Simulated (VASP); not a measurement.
Write the native input for VASP 6.6.1 that does the following.

```yaml
Task: single point
Functional: PBE
Potentials_or_basis: VASP PAW PBE potentials, release 64 (Sc_sv, B)
Cutoff: 520 eV
k_mesh: 3 × 3 × 2
Occupations: gaussian, width 0.1 eV
Spin: no spin polarisation
Dipole_correction: no
Further_INCAR_settings: LREAL = Auto; ALGO = Fast; EDIFF = 1e-06; NBANDS = 80
```

The structure of Sc7B16 (a cell with a defect) lies in POSCAR:

```
Sc7B16
1.0
    3.1552520000      5.4650580000      0.0000000000
   -3.1552520000      5.4650580000      0.0000000000
    0.0000000000      0.0000000000      7.0517380000
Sc B
7 16
Direct
   -0.0002644149      0.0004889322      0.0007893090
   -0.0021405020      0.5055549214      0.0007888835
   -0.0165436212      0.5314858231      0.5007890253
    0.5020265319      0.0005340996      0.0007894508
    0.1189308154      0.0005123817      0.5007891672
    0.5028235581      0.4954615470      0.0007887417
    0.5144909893      0.4695338829      0.5007891672
    0.1642583544      0.1767663886      0.2267428257
    0.3321057772      0.3320734502      0.2476131416
    0.1642588298      0.1767659132      0.7748346578
    0.3321059357      0.3320732917      0.7539650509
    0.1667142742      0.6684995515      0.2515365716
    0.3405069302      0.8242530779      0.2267397059
    0.1667142987      0.6684998930      0.7500414791
    0.3405063208      0.8242540532      0.7748382030
    0.6685516890      0.1637181607      0.2421122282
    0.8347063428      0.3325195128      0.2514979995
    0.6685525304      0.1637180512      0.7594659643
    0.8347065928      0.3325194458      0.7500797676
    0.6636667010      0.6689467864      0.2475704571
    0.8317606467      0.8373025179      0.2421115192
    0.6636665425      0.6689469448      0.7540080190
    0.8317607382      0.8373026093      0.7594663897
```

The input as run:

INCAR

```
PREC = Accurate
ENCUT = 520
EDIFF = 1E-6
ISMEAR = 0
SIGMA = 0.1
LREAL = Auto
LASPH = True
NELM = 80
ALGO = Fast
ISIF = 2
LWAVE = False
LCHARG = False
GGA = PE
NBANDS = 80
```

KPOINTS

```
regular mesh
0
Gamma
  3 3 2
```

Potentials or basis: VASP PAW PBE potentials, release 64 (Sc_sv, B).

Run with:

```bash
$ cat potpaw_PBE.64/Sc_sv/POTCAR potpaw_PBE.64/B/POTCAR > POTCAR
$ mpirun -np 1 vasp_std > vasp.out
```

Results of the run:

The pressure is -1.8 GPa, the largest force is 2.612 eV/Å and the band gap on the k mesh is none (metal or under the smearing width).

Caveat: the k mesh is coarse (spacing up to 0.45 Å⁻¹), so the values aren't converged.

It took 9.6 min on 1 thread of Intel(R) Xeon(R) 6975P-C (Granite Rapids), with other jobs on the host, peak memory 0.42 GiB.
